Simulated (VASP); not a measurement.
# Ga2Os (Fddd) in VASP: single point with r2SCAN

Aim: the single point of Ga2Os with r2SCAN.

Program: VASP 6.6.1. These are calculated values, not measurements. Logs are shortened: lines on timing, memory, paths and dates and some standing lists are left out, and cuts for length are marked.

## Step 1: The cell of the first run

The structure is orthorhombic, space group Fddd (No. 70). Conventional cell: a = 4.592 Å, b = 7.953 Å, c = 8.548 Å, α = 90.00°, β = 90.00°, γ = 90.00°. Within 3.3 Å of Ga (site symmetry 2) lie 9 Ga at 2.51 to 3.14 Å and 5 Os at 2.52 to 2.65 Å. Os (site symmetry 222) has 10 Ga at 2.52 to 2.65 Å and 4 Os at 3.14 Å within 3.3 Å.

## Step 2: Single point, r2SCAN

Contents of POSCAR:

```
Ga2Os
1.0
    0.0000000000      3.9762794625      4.2741565110
    2.2962014044      0.0000000000      4.2741565110
    2.2962014044      3.9762794625      0.0000000000
Ga Os
4 2
Direct
    0.0836820578      0.4163179422      0.0836820578
    0.4163179422      0.0836820578      0.4163179422
    0.1663179422      0.8336820578      0.1663179422
    0.8336820578      0.1663179422      0.8336820578
    0.7500000000      0.7500000000      0.7500000000
    0.5000000000      0.5000000000      0.5000000000
```

Contents of INCAR.step1:

```
SYSTEM = Ga2Os
PREC = Accurate ; ENCUT = 520
ISMEAR = 0 ; SIGMA = 0.02
LREAL = .FALSE. ; LASPH = .TRUE.
NELM = 60 ; NBANDS = 43
GGA = PE ; ALGO = Normal
EDIFF = 1E-4 ; LWAVE = .TRUE.
LCHARG = .FALSE.
```

Contents of INCAR.step2:

```
SYSTEM = Ga2Os
PREC = Accurate ; ENCUT = 520
EDIFF = 1E-6 ; ISMEAR = 0
SIGMA = 0.02 ; LREAL = .FALSE.
LASPH = .TRUE. ; NELM = 60
ALGO = Normal ; ISIF = 2
LWAVE = .FALSE. ; LCHARG = .FALSE.
METAGGA = R2SCAN ; LMIXTAU = .TRUE.
NBANDS = 43 ; ISTART = 1
```

Contents of KPOINTS:

```
regular mesh
0
G
  8 8 8
  0 0 0
```

Potentials or basis: VASP PAW PBE potentials, release 64 (Ga_d, Os).

Launch:

```bash
$ cat potpaw_PBE.64/Ga_d/POTCAR potpaw_PBE.64/Os/POTCAR > POTCAR
$ cp INCAR.step1 INCAR
$ mpirun -np 1 vasp_std > vasp.out
$ cp INCAR.step2 INCAR
$ mpirun -np 1 vasp_std > vasp.out
```

OUTCAR:

```text
SYSTEM = Ga2Os
   PREC = Accurate
   ENCUT = 520
   EDIFF = 1E-6
   ISMEAR = 0
   LREAL = .FALSE.
   LASPH = .TRUE.
   NELM = 60
   ISIF = 2
   METAGGA = R2SCAN
   ISTART = 1

 ion  position               nearest neighbor table
   1  0.084  0.416  0.084-   3 2.51   3 2.51   6 2.52   6 2.52   2 2.65   5 2.65   5 2.65   5 2.65
                             2 2.65   2 2.65
   2  0.416  0.084  0.416-   4 2.51   4 2.51   6 2.52   6 2.52   1 2.65   5 2.65   5 2.65   5 2.65
                             1 2.65   1 2.65
   3  0.166  0.834  0.166-   1 2.51   1 2.51   5 2.52   5 2.52   4 2.65   6 2.65   6 2.65   6 2.65
                             4 2.65   4 2.65
   4  0.834  0.166  0.834-   2 2.51   2 2.51   5 2.52   5 2.52   3 2.65   6 2.65   6 2.65   6 2.65
                             3 2.65   3 2.65
   5  0.750  0.750  0.750-   4 2.52   3 2.52   4 2.52   3 2.52   2 2.65   2 2.65   1 2.65   1 2.65
                             1 2.65   2 2.65   6 3.14   6 3.14   6 3.14   6 3.14
   6  0.500  0.500  0.500-   1 2.52   2 2.52   1 2.52   2 2.52   3 2.65   3 2.65   4 2.65   4 2.65
                             3 2.65   4 2.65   5 3.14   5 3.14   5 3.14   5 3.14

  LATTYP: Found a face centered orthorhombic cell.
 ALAT       =     4.5924028088
 B/A-ratio  =     1.7316771320
 C/A-ratio  =     1.8614031430

  Lattice vectors:

 A1 = (   0.0000000000,   3.9762794625,   4.2741565110)
 A2 = (   2.2962014044,   0.0000000000,   4.2741565110)
 A3 = (   2.2962014044,   3.9762794625,   0.0000000000)

Analysis of symmetry for initial positions (statically):
=====================================================================
 Subroutine PRICEL returns:
 Original cell was already a primitive cell.

 Routine SETGRP: Setting up the symmetry group for a
 face centered orthorhombic supercell.

 Subroutine GETGRP returns: Found  8 space group operations
 (whereof  4 operations were pure point group operations)
 out of a pool of  8 trial point group operations.

The static configuration has the point symmetry D_2 .
 The point group associated with its full space group is D_2h.

Analysis of symmetry for dynamics (positions and initial velocities):
=====================================================================
 Subroutine PRICEL returns:
 Original cell was already a primitive cell.

 Routine SETGRP: Setting up the symmetry group for a
 face centered orthorhombic supercell.

 Subroutine GETGRP returns: Found  8 space group operations
 (whereof  4 operations were pure point group operations)
 out of a pool of  8 trial point group operations.

The dynamic configuration has the point symmetry D_2 .
 The point group associated with its full space group is D_2h.

 Subroutine INISYM returns: Found  8 space group operations
 (whereof  4 operations are pure point group operations),
 and found     1 'primitive' translations

----------------------------------------------------------------------------------------

                                     Primitive cell

  volume of cell :      78.0490

  direct lattice vectors                    reciprocal lattice vectors
     0.000000000  3.976279462  4.274156511    -0.217750934  0.125745689  0.116982146
     2.296201404  0.000000000  4.274156511     0.217750934 -0.125745689  0.116982146
     2.296201404  3.976279462  0.000000000     0.217750934  0.125745689 -0.116982146

  length of vectors
     5.837740337  4.851902181  4.591659749     0.277330615  0.277330615  0.277330615

  position of ions in fractional coordinates (direct lattice)
     0.083682058  0.416317942  0.083682058
     0.416317942  0.083682058  0.416317942
     0.166317942  0.833682058  0.166317942
     0.833682058  0.166317942  0.833682058
     0.750000000  0.750000000  0.750000000
     0.500000000  0.500000000  0.500000000

  ion indices of the primitive-cell ions
   primitive index   ion index
                 1           1
                 2           2
                 3           3
                 4           4
                 5           5
                 6           6

----------------------------------------------------------------------------------------

 KPOINTS: regular mesh

Automatic generation of k-mesh.
 Grid dimensions read from file:
 generate k-points for:    8    8    8

 Generating k-lattice:

  Cartesian coordinates                     Fractional coordinates (reciprocal lattice)
    -0.027218867  0.015718211  0.014622768     0.125000000  0.000000000  0.000000000
     0.027218867 -0.015718211  0.014622768     0.000000000  0.125000000  0.000000000
     0.027218867  0.015718211 -0.014622768     0.000000000  0.000000000  0.125000000

  Length of vectors
     0.034666327  0.034666327  0.034666327

  Shift w.r.t. Gamma in fractional coordinates (k-lattice)
     0.000000000  0.000000000  0.000000000

 Subroutine IBZKPT returns following result:
 ===========================================

 Found     95 irreducible k-points:

 Following reciprocal coordinates:
            Coordinates               Weight
  0.000000  0.000000  0.000000      1.000000
  0.125000  0.000000  0.000000      8.000000
  0.250000  0.000000  0.000000      8.000000
  0.375000  0.000000  0.000000      8.000000
  0.500000  0.000000  0.000000      4.000000
  0.125000  0.125000  0.000000      2.000000
[... 16 lines left out ...]
  0.250000  0.000000  0.125000      8.000000
  0.375000  0.000000  0.125000      8.000000
 [... further k-points ...]
   k-points           NKPTS =     95   k-points in BZ     NKDIM =     95   number of bands    NBANDS=     43
   number of dos      NEDOS =    301   number of ions     NIONS =      6
   total plane-waves  NPLWV =  62208
   dimension x,y,z NGX =    48 NGY =   36 NGZ =   36
   dimension x,y,z NGXF=    96 NGYF=   72 NGZF=   72
   ions per type =               4   2
   NGX,Y,Z   is equivalent  to a cutoff of  13.67, 12.34, 13.03 a.u.
   NGXF,Y,Z  is equivalent  to a cutoff of  27.34, 24.67, 26.07 a.u.
 SYSTEM =  Ga2Os
   PREC   = accura    normal or accurate (medium, high low for compatibility)
   ISTART =      1    job   : 0-new  1-cont  2-samecut
   ICHARG =      0    charge: 1-file 2-atom 10-const
   ISPIN  =      1    spin polarized calculation?
   LNONCOLLINEAR =      F non collinear calculations
   LSORBIT =      F    spin-orbit coupling
   LASPH  =      T    aspherical Exc in radial PAW
   ENCUT  =  520.0 eV  38.22 Ry    6.18 a.u.  10.85  9.02  8.54*2*pi/ulx,y,z
   NELM   =     60;   NELMIN=  2; NELMDL=  0     # of ELM steps
   EDIFF  = 0.1E-05   stopping-criterion for ELM
   LREAL  =      F    real-space projection
   EDIFFG = 0.1E-04   stopping-criterion for IOM
   NSW    =      0    number of steps for IOM
   IBRION =     -1    ionic relax: 0-MD 1-quasi-New 2-CG
   NFREE  =      0    steps in history (QN), initial steepest desc. (CG)
   ISIF   =      2    stress and relaxation
   ISYM   =      2    0-nonsym 1-usesym 2-fastsym
   POTIM  = 0.5000    time-step for ionic-motion
   TEBEG  =    0.0;   TEEND  =   0.0 temperature during run
   PSTRESS=    0.0 pullay stress
   NELECT =      68.0000    total number of electrons
   NUPDOWN=      -1.0000    fix difference up-down
   EMIN   =  10.00;   EMAX   =-10.00  energy-range for DOS
   EFERMI =   0.00;   METHOD = LEGACY
   ISMEAR =     0;   SIGMA  =   0.02  broadening in eV -4-tet -1-fermi 0-gaus
   EFERMI_NEDOS =   21; number of points for ismear=-14 and -15
   IALGO  =     38    algorithm
   IMIX   =      4    mixing-type and parameters
     AMIX     =   0.40;   BMIX     =  1.00
     AMIX_MAG =   1.60;   BMIX_MAG =  1.00
  volume/ion in A,a.u.               =      13.01        87.78
  Fermi-wavevector in a.u.,A,eV,Ry     =   1.563587  2.954751 33.263580  2.444804
  Thomas-Fermi vector in A             =   2.666336
   LORBIT       =      0    0 simple, 1 ext, 2 COOP (PROOUT), +10 PAW based schemes
   METAGGA = R2SCAN    functional components
   LHFCALC =     F    Hartree Fock is set to
   AEXX    =    0.0000 exact exchange contribution
   IVDW    =     0    specifies the selected vdW correction
   LEPSILON=     F    determine dielectric tensor
   LRPA    =     F    only Hartree local field effects (RPA)
 non-spin polarized calculation
 Gauss-broadening in eV      SIGMA  =   0.02
  energy-cutoff  :      520.00
  volume of cell :       78.05
 maximum number of plane-waves:      2144
 NGX is ok and might be reduce to    48
   NGX = 21   NGY = 19   NGZ = 17

 number of electron      68.0000003 magnetization

 Free energy of the ion-electron system (eV)
  ---------------------------------------------------
  ext. energy  EPLUGINS =         0.00000000
  ---------------------------------------------------
  free energy    TOTEN  =      -152.69643987 eV

  energy without entropy =     -152.69643987  energy(sigma->0) =     -152.69643987

 E-fermi :   9.2559     XC(G=0): -14.9471

 val. band max:        9.1373018410   @ k =   0.0000   0.0000   0.0000
 cond. band min:      10.1467148748   @ k =   0.5000   0.0000   0.0000
 fundamental gap:      1.0094130338
 Fermi energy:         9.2558717182

 k-point     1 :       0.0000    0.0000    0.0000
  band No.  band energies     occupation
      1      -6.5511      2.00000
      2      -6.5245      2.00000
      3      -6.4409      2.00000
      4      -6.3915      2.00000
      5      -6.2950      2.00000
      6      -6.2667      2.00000
[... 35 lines left out ...]
     42      13.7571      0.00000
     43      13.8630      0.00000

 k-point     2 :       0.1250    0.0000    0.0000
  band No.  band energies     occupation
      1      -6.5507      2.00000
      2      -6.5031      2.00000
      3      -6.4777      2.00000
      4      -6.3456      2.00000
      5      -6.3320      2.00000
      6      -6.2975      2.00000
[... 35 lines left out ...]
     42      14.9624      0.00000
     43      15.6512      0.00000

 k-point     3 :       0.2500    0.0000    0.0000
  band No.  band energies     occupation
      1      -6.5488      2.00000
      2      -6.4974      2.00000
      3      -6.4525      2.00000
      4      -6.4085      2.00000
      5      -6.3626      2.00000
      6      -6.3214      2.00000
[... 919 lines left out ...]
      6      -6.3293      2.00000
[... 35 lines left out ...]
     42      14.8006      0.00000
     43      16.0822      0.00000

 k-point    24 :       0.3750    0.0000    0.1250
  band No.  band energies     occupation
      1      -6.5472      2.00000
      2      -6.5059      2.00000
      3      -6.4549      2.00000
      4      -6.4508      2.00000
      5      -6.3605      2.00000
      6      -6.3403      2.00000
[... 35 lines left out ...]
     42      15.6608      0.00000
     43      17.7057      0.00000

 [... further k-points ...]

------------------------ aborting loop because EDIFF is reached ----------------------------------------

  FORCE on cell =-STRESS in cart. coord.  units (eV):
  Direction    XX          YY          ZZ          XY          YZ          ZX
  --------------------------------------------------------------------------------------
  -------------------------------------------------------------------------------------
  Total        9.9896782     10.0166331     10.1114644      0.0000000      0.0000000      0.0000000
  in kB      205.0665312    205.6198581    207.5665395      0.0000000      0.0000000      0.0000000
  external PRESSURE =     206.0843096 kB  Pullay stress =       0.0000000 kB

 VOLUME and BASIS-vectors are now :
 -----------------------------------------------------------------------------
  energy-cutoff  :      520.00
  volume of cell :       78.05
      direct lattice vectors                 reciprocal lattice vectors
     0.000000000  3.976279462  4.274156511    -0.217750934  0.125745689  0.116982146
     2.296201404  0.000000000  4.274156511     0.217750934 -0.125745689  0.116982146
     2.296201404  3.976279462  0.000000000     0.217750934  0.125745689 -0.116982146

 POSITION                                       TOTAL-FORCE (eV/Angst)
 -----------------------------------------------------------------------------------
      1.14810      0.66549      2.13708        -0.000000      0.006433      0.000000
      1.14810      3.31079      2.13708        -0.000000     -0.006433      0.000000
      2.29620      1.32265      4.27416         0.000000     -0.006433     -0.000000
      2.29620      6.62991      4.27416         0.000000      0.006433     -0.000000
      3.44430      5.96442      6.41123         0.000000      0.000000      0.000000
      2.29620      3.97628      4.27416        -0.000000      0.000000      0.000000
 -----------------------------------------------------------------------------------
    total drift:                               -0.000000     -0.000000      0.000000

  FREE ENERGIE OF THE ION-ELECTRON SYSTEM (eV)
  ---------------------------------------------------
  free  energy   TOTEN  =      -152.6964398698 eV

  energy  without entropy=     -152.6964398698  energy(sigma->0) =     -152.69643987
```

Wall time 31 min (1 thread of Intel Xeon 8259CL, shared host); peak memory 0.43 GiB.

Results:

| Property | Result |
| --- | --- |
| Free energy | -152.6964 eV |
| Pressure | 20.6 GPa |
| Largest force | 0.006 eV/Å |
| Band gap on the k mesh | 1.01 eV (least direct gap 1.15 eV) |

Forces in eV/Å, atoms in the order of the input:
```
Ga   0.000  0.006  0.000
Ga   0.000 -0.006  0.000
Ga   0.000 -0.006  0.000
Ga   0.000  0.006  0.000
Os   0.000  0.000  0.000
Os   0.000  0.000  0.000
```

Stress tensor (GPa, compression positive):
```
20.51  0.00  0.00
 0.00 20.56  0.00
 0.00  0.00 20.76
```

Levels at points of the mesh, in eV from the valence-band top:
| k point | band 30 | band 31 | band 32 | band 33 | band 34 | band 35 | band 36 | band 37 | band 38 | band 39 |
| --- | --- | --- | --- | --- | --- | --- | --- | --- | --- | --- |
| (0.00, 0.00, 0.00) | -3.43 | -1.94 | -1.57 | -0.52 | 0.00 | 2.67 | 3.74 | 4.04 | 4.13 | 4.50 |
| (0.50, 0.00, 0.00) | -2.32 | -2.30 | -1.91 | -0.51 | -0.14 | 1.01 | 1.43 | 2.63 | 4.15 | 5.39 |
| (0.50, 0.50, 0.00) | -3.02 | -1.40 | -1.40 | -1.17 | -1.17 | 3.50 | 3.50 | 3.82 | 3.82 | 4.66 |
| (0.50, 0.00, 0.50) | -3.09 | -2.51 | -2.51 | -0.68 | -0.68 | 2.86 | 2.87 | 3.26 | 3.26 | 4.35 |
| (0.00, 0.50, 0.50) | -2.74 | -2.44 | -2.44 | -0.88 | -0.88 | 1.30 | 1.30 | 4.96 | 4.96 | 6.70 |

Caveat: the cell stands under pressure; the PAW data sets were made with another functional, which shifts forces and pressure a little; spin-orbit coupling is left out, which moves the levels of the heavy elements.
